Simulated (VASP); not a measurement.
Something may be wrong with this VASP 6.6.1 calculation of TaCo.

The input run.py:

```python
from ase import Atoms
from ase.calculators.vasp import Vasp
from ase.dft.bandgap import bandgap

atoms = Atoms(
    ['Ta', 'Co'],
    cell=[[3.2147295773, 0.0, 0.0], [0.0, 3.2147295773, 0.0], [0.0, 0.0, 3.2147295773]],
    scaled_positions=[[0.0, 0.0, 0.0], [0.5, 0.5, 0.5]],
    pbc=True,
)
atoms.set_initial_magnetic_moments([0.0, 2.0])
calc = Vasp(
    directory='calc',
    xc='r2scan',
    pp='PBE',
    setups='minimal',
    pp_version='54',
    prec='Accurate',
    encut=500,
    ediff=1e-06,
    ismear=1,
    sigma=0.1,
    lreal=False,
    lasph=True,
    nelm=84,
    algo='Normal',
    isif=2,
    lwave=False,
    lcharg=False,
    ispin=2,
    lorbit=11,
    lmaxmix=4,
    lmixtau=True,
    ivdw=13,
    vdw_s6=1.0,
    vdw_s8=0.6018749,
    vdw_a1=0.51559235,
    vdw_a2=5.77342911,
    kpts=[9, 9, 9],
    gamma=True,
    nbands=6,
)
atoms.calc = calc

print('energy (eV):', atoms.get_potential_energy())
print('free energy (eV):', atoms.get_potential_energy(force_consistent=True))
print('forces (eV/A):')
print(atoms.get_forces())
print('stress (eV/A^3, Voigt):', atoms.get_stress())
print('Fermi level (eV):', calc.get_fermi_level())
print('moment (muB):', atoms.get_magnetic_moment())
print('site moments (muB):', atoms.get_magnetic_moments())
gap, top, bottom = bandgap(calc)
print('band gap (eV):', gap, 'from (spin, k, band)', top, 'to', bottom)
```

Potentials or basis: VASP PAW PBE potentials, release 54 (Ta, Co).

The run is started by

```bash
$ python run.py
```

Output:

```text
Traceback (most recent call last):
  ...
ase.calculators.calculator.CalculationFailed: vasp in <dir> returned an error: 1 stderr is in vasp.out
```

OUTCAR:

```text
ENCUT = 500.000000
   VDW_S6 = 1.000000
[... 148 lines left out ...]
  0.333333  0.333333  0.111111     24.000000
  0.444444  0.333333  0.111111     48.000000
 [... further k-points ...]
```

Among its messages:

```text
The number of bands is not sufficient to hold all electrons. I am sorry, but this calculation does not make sense. If you want to calculate only selected states, you need to set either EFERMI or EREF. EREF specifies around which energy states are supposed to be calculated. I found NBANDS = 6, NELECT = 14. ---->  I REFUSE TO CONTINUE WITH THIS SICK JOB ... BYE!!! <----
```

Task: How did it end, and where is the flaw?

Result: The program refused the input. The input holds a flaw that was put in on purpose: too few bands (NBANDS = 6).

Timing: the r2SCAN+D4 single point behind this (2 atoms in its input) lasted 4.4 s of wall time on one MPI rank of AMD EPYC 7R43 (Zen 3). The host was shared with other jobs.
